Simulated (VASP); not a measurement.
# Si (P2_1/m) in VASP: a series of runs, part 2 of 2

VASP 6.6.1.

### Step 3. Single point, r2SCAN

Input file POSCAR:

```
Si
1.0
    1.3145004514     -2.2767815684      0.0000000000
    0.0000000000      0.0000000000     -2.4937990725
    7.8870027083      4.5535631368     -0.7481397218
Si
4
Direct
    0.0000000000     -0.2625000000      0.8750000000
    0.5000000000     -0.0375000000      0.1250000000
    0.0000000000     -0.1125000000      0.3750000000
    0.5000000000     -0.1875000000      0.6250000000
```

Input file INCAR.step1:

```
ALGO = Normal
EDIFF = 1E-4
ENCUT = 520
GGA = PE
ISMEAR = 0
LASPH = T
LCHARG = F
LREAL = F
LWAVE = T
NBANDS = 16
NELM = 80
PREC = Accurate
SIGMA = 0.15
```

Input file INCAR.step2:

```
ALGO = Normal
EDIFF = 1E-6
ENCUT = 520
ISIF = 2
ISMEAR = 0
ISTART = 1
LASPH = T
LCHARG = T
LELF = T
LMIXTAU = T
LREAL = F
LVHAR = T
LWAVE = F
METAGGA = R2SCAN
NBANDS = 16
NELM = 80
PREC = Accurate
SIGMA = 0.15
```

Input file KPOINTS:

```
k-points
0
Gamma
  22 23 7
```

Potentials or basis: VASP PAW PBE potentials, release 64 (Si).

Command:

```sh
cat potpaw_PBE.64/Si/POTCAR > POTCAR
cp INCAR.step1 INCAR
mpirun -np 1 vasp_std > vasp.out
cp INCAR.step2 INCAR
mpirun -np 1 vasp_std > vasp.out
```

OUTCAR:

```text
EDIFF = 1E-6
   ENCUT = 520
   ISIF = 2
   ISMEAR = 0
   ISTART = 1
   LASPH = T
   LREAL = F
   METAGGA = R2SCAN
   NELM = 80
   PREC = Accurate

 ion  position               nearest neighbor table
   1  0.000  0.737  0.875-   4 2.63   4 2.63   2 2.73   2 2.73
   2  0.500  0.962  0.125-   3 2.63   3 2.63   1 2.73   1 2.73
   3  0.000  0.888  0.375-   4 2.63   2 2.63   2 2.63   4 2.63
   4  0.500  0.812  0.625-   1 2.63   3 2.63   1 2.63   3 2.63

  LATTYP: Found a simple monoclinic cell.
[... 652 lines left out ...]
     15      21.2262      0.00000
     16      21.2262      0.00000

 [... further k-points ...]
[... 5 lines left out ...]
  --------------------------------------------------------------------------------------
  -------------------------------------------------------------------------------------
  Total        0.3863550     -0.1831638     -0.7300029      0.4932177      0.9496867      1.6449061
  in kB       10.3672496     -4.9149227    -19.5885195     13.2347494     25.4834018     44.1385574
  external PRESSURE =      -4.7120642 kB  Pullay stress =       0.0000000 kB

 VOLUME and BASIS-vectors are now :
 -----------------------------------------------------------------------------
  energy-cutoff  :      520.00
  volume of cell :       59.71
      direct lattice vectors                 reciprocal lattice vectors
     1.314500451 -2.276781568  0.000000000     0.190186317 -0.329412365  0.000000000
     0.000000000  0.000000000 -2.493799072    -0.028527948 -0.016470618 -0.400994615
     7.887002708  4.553563137 -0.748139722     0.095093159  0.054902061  0.000000000

 POSITION                                       TOTAL-FORCE (eV/Angst)
 -----------------------------------------------------------------------------------
      6.90113      3.98437     -2.49380        -0.081425     -0.047011     -0.427441
      1.64313     -0.56920     -2.49380         0.081425      0.047011      0.427441
      2.95763      1.70759     -2.49380        -0.017597     -0.010160      0.070724
      5.58663      1.70759     -2.49380         0.017597      0.010160     -0.070724
 -----------------------------------------------------------------------------------
    total drift:                               -0.000000     -0.000000     -0.000000

  FREE ENERGIE OF THE ION-ELECTRON SYSTEM (eV)
  ---------------------------------------------------
  free  energy   TOTEN  =       -33.0480042208 eV

  energy  without entropy=      -33.0305133614  energy(sigma->0) =      -33.03925879
```

OSZICAR.step1:

```text
N       E                     dE             d eps       ncg     rms          rms(c)
DAV:   1     0.199457559946E+02    0.19946E+02   -0.61815E+03 31104   0.846E+02
DAV:   2    -0.190249875504E+02   -0.38971E+02   -0.36214E+02 41416   0.119E+02
DAV:   3    -0.202977454317E+02   -0.12728E+01   -0.12517E+01 42968   0.189E+01
DAV:   4    -0.203060094379E+02   -0.82640E-02   -0.82619E-02 38456   0.195E+00
DAV:   5    -0.203060755865E+02   -0.66149E-04   -0.66144E-04 43400   0.152E-01    0.572E+00
DAV:   6    -0.202796004766E+02    0.26475E-01   -0.25297E-02 41128   0.968E-01    0.335E+00
DAV:   7    -0.202675202930E+02    0.12080E-01   -0.36561E-02 41672   0.117E+00    0.343E-01
DAV:   8    -0.202651063832E+02    0.24139E-02   -0.11181E-02 42664   0.687E-01    0.248E-01
DAV:   9    -0.202651559301E+02   -0.49547E-04   -0.93012E-04 36688   0.187E-01
   1 F= -.20265156E+02 E0= -.20255756E+02  d E =-.187992E-01
```

Run time: 44 min. Hardware: 1 thread of Oxide Virtual Turin-like, shared host; peak memory 0.66 GiB.

What came out:

* Free energy: -33.0480 eV
* Pressure: -0.5 GPa
* Largest force: 0.438 eV/Å
* Band gap on the k mesh: zero (bands 8 and 9 overlap by 7.91 eV)

Forces on the atoms (eV/Å):
```
Si  -0.081 -0.047 -0.427
Si   0.081  0.047  0.427
Si  -0.018 -0.010  0.071
Si   0.018  0.010 -0.071
```

Caveat: the PAW data sets were made with another functional, which shifts forces and pressure a little.
